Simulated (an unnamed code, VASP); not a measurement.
## Cross-check of CaF2 (Fluorite) between VASP and the unnamed code

One calculation is typed for both programs; each brings its own data sets and cutoff. How far apart do they land?

Program: the unnamed code. Level of theory: plane waves, with VASP 6.6.1 beside it; single point at PBE. Results are calculated unless marked as measured.

## (1) Set-up

The structure is cubic, space group Fm-3m (No. 225). Conventional cell: a = 5.462 Å, b = 5.462 Å, c = 5.462 Å, α = 90.00°, β = 90.00°, γ = 90.00°. Nearest to Ca lie 8 F at 2.37 Å. Nearest to F lie 4 Ca at 2.37 Å. Farther neighbours and most contacts between anions are not listed.

## (2) the unnamed code: single point, PBE

The unnamed code runs on its default PAW (the set named soft_2) files.

With cell and atoms fixed, the geometry can't cause a difference; cores, projectors, grids and the points listed under the comparison can.

input.yaml

```yaml
crystal:
  lattice:
    - [0.0, 2.731, 2.731]
    - [2.731, 0.0, 2.731]
    - [2.731, 2.731, 0.0]
  atoms:
    - { symbol: Ca, position: [0.0, 0.0, 0.0] }
    - { symbol: F, position: [0.75, 0.75, 0.75] }
    - { symbol: F, position: [0.25, 0.25, 0.25] }
hamiltonian:
  xc: pbe
  pseudopotentials: { kind: paw }
kpoints:
  mp_grid: { grid: [6, 6, 6] }
scf:
  occupations: { method: gaussian, width: 0.01 }
  n_extra_bands: 4
output:
  forces: true
  stress: true
  eigenvalues: true
```

On the command line:

```sh
$ dft run input.yaml --threads 2 --pin off --max-ram 4608MiB --backend cpu --events-out ev --progress --plain --runs-dir out
```

Numbers of over 12 decimals in the logs are rounded to 6 here.

The log of the run:

```text
scf.n_extra_bands = 4 over 12 filled bands (N_el = 24.0): the run solves 16 bands
Engine: dft, aarch64-unknown-linux-gnu
Pseudopotentials: kind: paw
Pseudopotential: Ca, paw, valence charge 10, recommended cutoff 420 eV (normal), Ca.paw
Pseudopotential: F, paw, valence charge 7, recommended cutoff 420 eV (normal), F.paw
Functional definition: PBE
  parameter kappa = 0.804
  parameter beta = 0.066725
  exchange = pbe_x(kappa = kappa, mu = beta*pi^2/3)
  correlation = pbe_c(beta = beta)
Crystal: 3 atoms, lattice volume = 40.738 Å³
Basis set: ecut = 420 eV, 821 PW (Γ), exchange–correlation on 54×54×54 points (8 copies of the dense FFT grid, shifted against one another)
Bands: 16, of which v1, the nominal top of the filled ones, is band 12 counted from 1 (11 counted from 0)
Symmetry: 48 space group operations
Space group: Fm-3m (ITA 225), of the structure as read, at distance tolerance 3.4e-5 Å
k-points: 16 of 216
Non-local potential: Ca, projectors of the file, l = 0: 3, l = 1: 2, l = 2: 2
Non-local potential: F, projectors of the file, l = 0: 2, l = 1: 2, l = 2: 1
PAW form: soft (Blöchl's): semilocal exchange-correlation on the pseudo side does not see the compensation charge
PAW one-centre angular grid: Ca, 110 points (default); XC on 64 Gauss nodes
PAW one-centre angular grid: F, 110 points (default); XC on 64 Gauss nodes
Initial density: superposition of atomic densities (neutral atoms: chi_scale 0, normalization atom), corrected by the library's trained network
Initial wavefunctions: pseudopotential atomic-orbital guess
Functional: x = pbe(κ = 0.804, μ = 0.219515), c = pbe(β = 0.066725)
SCF iter   1: F=—  HF=-3439.803537 eV  |F-HF|=—  |Δ(HF+E_count)|=         —  Δρ=1.01e-3  dr2=2.68e-4  ethr=1.77e-3  ⟨swp⟩=7.0  Hψ=1598  notcnv=0
preconditioner: auto → none  [insulator: Δε(μ)=7.307 eV  Ē_g=18.426 eV  σ=0.010 eV  W_gap=1.00  n_scr=14 (ndim 8)  ℏωp=27.3 eV  f_vac=0.118  D(μ)=0.00/eV (n_scr^D=0)  ε∞_Penn≈3.2]
SCF iter   2: F=—  HF=-3439.803788 eV  |F-HF|=—  |Δ(HF+E_count)|=   2.51e-4  Δρ=1.31e-3  dr2=5.01e-4  ethr=1.11e-6  ⟨swp⟩=2.1  Hψ=641  notcnv=0
SCF iter   3: F=—  HF=-3439.803690 eV  |F-HF|=—  |Δ(HF+E_count)|=   9.74e-5  Δρ=4.49e-4  dr2=6.48e-5  ethr=1.11e-6  ⟨swp⟩=2.0  Hψ=415  notcnv=0
SCF iter   4: F=—  HF=-3439.803459 eV  |F-HF|=—  |Δ(HF+E_count)|=   2.31e-4  Δρ=6.34e-5  dr2=8.60e-7  ethr=2.70e-7  ⟨swp⟩=2.5  Hψ=478  notcnv=0
SCF iter   5: F=—  HF=-3439.803463 eV  |F-HF|=—  |Δ(HF+E_count)|=   3.62e-6  Δρ=2.43e-5  dr2=1.59e-7  ethr=3.58e-9  ⟨swp⟩=2.0  Hψ=440  notcnv=0
SCF iter   6: F=-3439.803463 eV  HF=-3439.803463 eV  |F-HF|=2.46e-8  |Δ(HF+E_count)|=   2.59e-8  Δρ=9.78e-6  dr2=3.03e-8  ethr=4.17e-10  ⟨swp⟩=5.0  Hψ=1065  notcnv=0
SCF 1 converged in 6 iterations: F = -3439.803463 eV  dr2 = 3.03e-8
  greatest PAW one-centre occupation: 0.995 electrons in one spin orbital (limit 2), on the Ca atom at site 0 (counted from 0), in its partial waves of l = 0
SCF converged after 6 iterations
Free energy (F): -3439.803463 eV
Harris-Foulkes:  -3439.803463 eV  (|F-HF|=2.46e-8)
Internal energy: -3439.803463 eV  (E = F + TS)
E sigma→0 (E₀):  -3439.803463 eV
Fermi energy:    6.976768 eV
--- Per-component energies (eV) ---
  E_band       = -186.474568
  E_kinetic    = 694.018988
  E_local      = -1788.713294  (includes V_loc(G=0)·N_el)
  E_nonlocal   = 210.141708
  E_hartree    = 636.790261
  E_xc         = -299.059677
  E_vxc        = -378.627485  (∫ρ·V_xc dr)
  E_paw        = -1259.595194  (= ΣΔE_a)
  E_vpaw       = -196.873508  (= ΣTr[D̂ρ^β])
  E_aug_tail   = 0.004108  (compensation charges beyond the density's cutoff)
  E_ewald      = -1633.390363
  E_smearing   = -0.000000  (= −TS)
  E_closure    = -0.000000  (closes the sum)
  Σ components = -3439.803463   (vs F -3439.803463, Δ=0.00e0)
--- Forces (eV/Å), atoms counted from 1 ---
  atom   1  Ca    -0.00000000     0.00000000     0.00000000
  atom   2  F     -0.00000000     0.00000000     0.00000000
  atom   3  F      0.00000000     0.00000000     0.00000000
  max |Σ_I F_I| component: 2.31e-18 eV/Å
--- Stress (GPa, compression-positive) ---
        2.205071       0.000000       0.000000
       -0.000000       2.205071       0.000000
        0.000000       0.000000       2.205071
  P = ⅓ Tr σ = 2.2051 GPa (22.051 kbar)
--- Band table (eV; the first three rows and the last of 16) ---
  k-point 0: bands = [... 8 lower, 1.2227, 3.0717, 3.0717, 3.0717, 10.6272, 12.4975, 12.4975, 14.5515]
  k-point 1: bands = [... 8 lower, 1.4385, 2.7732, 2.9486, 2.9486, 11.2999, 12.5527, 12.5527, 14.3143]
  k-point 2: bands = [... 8 lower, 1.8553, 2.2842, 2.6730, 2.6730, 12.5037, 12.6604, 12.6604, 14.1251]
  k-point 15: bands = [... 8 lower, 1.9751, 2.6159, 3.0224, 3.2647, 11.6802, 13.0260, 13.1745, 13.5997]
```

Wall time 1.1 s (2 threads of Arm Neoverse N1, shared host); peak memory 0.27 GiB.

The run ends at a pressure of 2.21 GPa.

## (3) VASP: single point, PBE

The same cell, functional, mesh and smearing now go to VASP, with its own data sets and cutoff.

Lines of VASP's logs that name or quote its potential files are left out.

INCAR

```
SYSTEM = CaF2
PREC = Accurate
ENCUT = 520
EDIFF = 1E-07
NELM = 100
ISMEAR = 0
SIGMA = 0.01
LREAL = .FALSE.
ALGO = Normal
GGA = PE
NBANDS = 18
LORBIT = 11
LWAVE = .FALSE.
LCHARG = .FALSE.
KPAR = 2
```

POSCAR

```
CaF2
1.0
    0.0000000000      2.7310000000      2.7310000000
    2.7310000000      0.0000000000      2.7310000000
    2.7310000000      2.7310000000      0.0000000000
Ca F
1 2
Direct
    0.0000000000      0.0000000000      0.0000000000
    0.7500000000      0.7500000000      0.7500000000
    0.2500000000      0.2500000000      0.2500000000
```

KPOINTS

```
Automatic mesh
0
Gamma
6 6 6
0 0 0
```

Potentials, in the order of the species: Ca_sv and F (PBE family, release 64).

On the command line:

```sh
$ mpirun -np 2 vasp_std
```

The log of the run:

```text
[banner, memory and clock lines left out]
running    2 mpi-ranks, on    1 nodes
 distrk:  each k-point on    1 cores,    2 groups
 distr:  one band on    1 cores,    1 groups

 POSCAR found type information on POSCAR CaF
 POSCAR found :  2 types and       3 ions
 LDA part: xc-table for (Slater+PW92), standard interpolation
 POSCAR, INCAR and KPOINTS ok, starting setup
 FFT: planning ... GRIDC
 FFT: planning ... GRID_SOFT
 FFT: planning ... GRID
 WAVECAR not read
 entering main loop
       N       E                     dE             d eps       ncg     rms          rms(c)
DAV:   1     0.221803229434E+03    0.22180E+03   -0.13833E+04   576   0.136E+03
DAV:   2    -0.764673669467E+01   -0.22945E+03   -0.22563E+03   742   0.361E+02
DAV:   3    -0.182629292744E+02   -0.10616E+02   -0.10596E+02   626   0.832E+01
DAV:   4    -0.186289433098E+02   -0.36601E+00   -0.36576E+00   912   0.125E+01
DAV:   5    -0.186328457942E+02   -0.39025E-02   -0.39024E-02   648   0.139E+00    0.802E+00
DAV:   6    -0.173035242404E+02    0.13293E+01   -0.60593E+00   608   0.170E+01    0.305E+00
DAV:   7    -0.173055666507E+02   -0.20424E-02   -0.14981E-01   696   0.358E+00    0.170E+00
DAV:   8    -0.173245987905E+02   -0.19032E-01   -0.39238E-02   672   0.215E+00    0.185E-01
DAV:   9    -0.173280181265E+02   -0.34193E-02   -0.77628E-03   706   0.640E-01    0.136E-01
DAV:  10    -0.173287440520E+02   -0.72593E-03   -0.14715E-03   660   0.303E-01    0.171E-02
DAV:  11    -0.173287671703E+02   -0.23118E-04   -0.62067E-05   716   0.660E-02    0.118E-02
DAV:  12    -0.173287719623E+02   -0.47920E-05   -0.16178E-05   746   0.385E-02    0.382E-03
DAV:  13    -0.173287717805E+02    0.18178E-06   -0.40250E-06   702   0.174E-02    0.453E-03
DAV:  14    -0.173287716001E+02    0.18038E-06   -0.19226E-06   592   0.964E-03    0.419E-04
DAV:  15    -0.173287716220E+02   -0.21883E-07   -0.22849E-08   482   0.165E-03
   1 F= -.17328772E+02 E0= -.17328772E+02  d E =-.244234E-17
```

OUTCAR, selected parts (step 3):

```text
ion  position               nearest neighbor table
   1  0.000  0.000  0.000-   2 2.37   2 2.37   2 2.37   2 2.37   3 2.37   3 2.37   3 2.37   3 2.37

  LATTYP: Found a face centered cubic cell.
 ALAT       =     5.4620000000

 Subroutine GETGRP returns: Found 48 space group operations
 (whereof 48 operations were pure point group operations)

The static configuration has the point symmetry O_h .

 Found     16 irreducible k-points:

   k-points           NKPTS =     16   k-points in BZ     NKDIM =     16   number of bands    NBANDS=     18

   dimension x,y,z NGX =    30 NGY =   30 NGZ =   30
   dimension x,y,z NGXF=    60 NGYF=   60 NGZF=   60

   ENCUT  =  520.0 eV  38.22 Ry    6.18 a.u.   7.18  7.18  7.18*2*pi/ulx,y,z

   NELECT =      24.0000    total number of electrons

 k-points in reciprocal lattice and weights: Automatic mesh
   0.00000000  0.00000000  0.00000000       0.005
   0.16666667  0.00000000  0.00000000       0.037
   0.33333333  0.00000000  0.00000000       0.037
   0.50000000  0.00000000  0.00000000       0.019
   0.16666667  0.16666667  0.00000000       0.028
   0.33333333  0.16666667  0.00000000       0.111
   0.50000000  0.16666667  0.00000000       0.111
  -0.33333333  0.16666667  0.00000000       0.111
  -0.16666667  0.16666667  0.00000000       0.056
[...]
-0.33333333  0.33333333  0.16666667       0.111
  -0.33333333  0.50000000  0.16666667       0.056

 average (electrostatic) potential at core
       1 -45.8274       2 -76.8392       3 -76.8392

 E-fermi :  -0.9119

 k-point     1 :       0.0000    0.0000    0.0000
  band No.  band energies     occupation
    ...
      8      -3.0773      2.00000
      9      -3.0773      2.00000
     10      -1.2239      2.00000
     11      -1.2239      2.00000
     12      -1.2239      2.00000
     13       6.3101      0.00000
     14       8.1962      0.00000
     15       8.1962      0.00000
     16      10.2585      0.00000
     17      10.2585      0.00000
    ...

 k-point     2 :       0.1667    0.0000    0.0000
  band No.  band energies     occupation
    ...
      8      -2.9555      2.00000
      9      -2.8605      2.00000
     10      -1.5231      2.00000
     11      -1.3468      2.00000
     12      -1.3468      2.00000
     13       6.9841      0.00000
     14       8.2518      0.00000
     15       8.2518      0.00000
     16      10.0200      0.00000
     17      10.1904      0.00000
    ...

 k-point     3 :       0.3333    0.0000    0.0000
  band No.  band energies     occupation
    ...
      8      -2.6713      2.00000
      9      -2.4411      2.00000
     10      -2.0142      2.00000
     11      -1.6220      2.00000
     12      -1.6220      2.00000
     13       8.1937      0.00000
     14       8.3602      0.00000
     15       8.3602      0.00000
     16       9.8267      0.00000
     17      10.0545      0.00000
    ...

  Total        0.6279211      0.6279211      0.6279211      0.0000000      0.0000000     -0.0000000
  in kB       24.6956554     24.6956554     24.6956554      0.0000000      0.0000000     -0.0000000
  external PRESSURE =      24.6956554 kB  Pullay stress =       0.0000000 kB

  energy-cutoff  :      520.00
  volume of cell :       40.74
      direct lattice vectors                 reciprocal lattice vectors
     0.000000000  2.731000000  2.731000000    -0.183083120  0.183083120  0.183083120
     2.731000000  0.000000000  2.731000000     0.183083120 -0.183083120  0.183083120
     2.731000000  2.731000000  0.000000000     0.183083120  0.183083120 -0.183083120

 POSITION                                       TOTAL-FORCE (eV/Angst)
 -----------------------------------------------------------------------------------
      0.00000      0.00000      0.00000         0.000000      0.000000      0.000000
      4.09650      4.09650      4.09650         0.000000      0.000000      0.000000
      1.36550      1.36550      1.36550        -0.000000     -0.000000     -0.000000
 -----------------------------------------------------------------------------------
    total drift:                                0.000000     -0.000000      0.000000

  FREE ENERGIE OF THE ION-ELECTRON SYSTEM (eV)
  ---------------------------------------------------
  free  energy   TOTEN  =       -17.3287716220 eV

  energy  without entropy=      -17.3287716220  energy(sigma->0) =      -17.32877162

 total charge
# of ion       s       p       d       tot
------------------------------------------
    1        2.021   5.870   0.216   8.107
    2        1.734   4.391   0.000   6.124
    3        1.734   4.391   0.000   6.124
--------------------------------------------------
tot          5.488  14.652   0.216  20.356

[... 3 further parts left out ...]
```

The run ends at a pressure of 2.47 GPa.

## (4) Differences

Known differences besides the PAW data sets themselves: the cutoff is 420 eV in the unnamed code and 520 eV in VASP; VASP leaves aspherical gradient terms in its spheres out (LASPH is not set), the unnamed code keeps them. Total energies have different zeros and are not compared.

The two programs side by side:

| quantity | unnamed code | VASP | difference |
| --- | --- | --- | --- |
| pressure (GPa) | 2.21 | 2.47 | -0.26 |
| gap on the k mesh (eV) | 7.301 | 7.278 | +0.023 |

The unnamed code's pressure holds a Pulay correction of 0.57 GPa; VASP's holds none.

## (5) What came out

```json
{
  "difference in gap on the k mesh (single point, PBE)": "0.023 eV"
}
```

The difference in gap on the k mesh is 0.023 eV (single point, PBE), within the 0.08 eV picked in this series as the mark of a large difference. How closely two codes agree says nothing of how well the functional describes the real material.

[Lines on the potential files, build, host, timing and source positions are cut from VASP's logs without a mark.]

[Logs are printed without paths, hosts, clocks, repeated set-up lines and the standing remarks that a program may print on its own settings, such as how far it seeks lower states.]

[Hosts, paths, dates, database ids (printed as entryN), source tags and the programs' standing remarks are cut or masked in the printed files.]
